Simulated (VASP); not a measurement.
Mo2C, 12 atoms in the cell. It takes space group Pbcn (No. 60, orthorhombic). The conventional cell has a = 4.709 Å, b = 6.006 Å, c = 5.178 Å, α = 90.00°, β = 90.00°, γ = 90.00°. Mo (site symmetry 1) has 3 C at 2.08 to 2.11 Å as nearest neighbours. C (site symmetry 2) has 6 Mo at 2.08 to 2.11 Å as nearest neighbours. 

- Program: VASP 6.6.1
- Task: relaxation of cell and atoms
- Functional: PBEsol
- Potentials or basis: VASP PAW PBE potentials, release 64 (Mo_sv, C)
- Cutoff: 600 eV
- k mesh: 8 × 6 × 8
- Occupations: methfessel-paxton, width 0.1 eV
- Spin: no spin polarisation
- Further INCAR settings: ALGO = Normal; EDIFF = 1e-07; IBRION = 2; EDIFFG = -0.005; NSW = 90; ISIF = 3

Potentials or basis: VASP PAW PBE potentials, release 64 (Mo_sv, C).

The run is started by

```sh
$ cat potpaw_PBE.64/Mo_sv/POTCAR potpaw_PBE.64/C/POTCAR > POTCAR
$ mpirun -np 4 vasp_std > vasp.out
```

Hardware: 4 MPI ranks on AMD EPYC 7R13 Processor (Zen 3), on a shared host.

**Question.** Estimate the wall time of this run.

**Answer.** It took 16 min on 4 MPI ranks on AMD EPYC 7R13 Processor (Zen 3), with other jobs on the host, peak memory 0.92 GiB a rank. Counts: scf iterations 31, k points 100, ion steps 3.
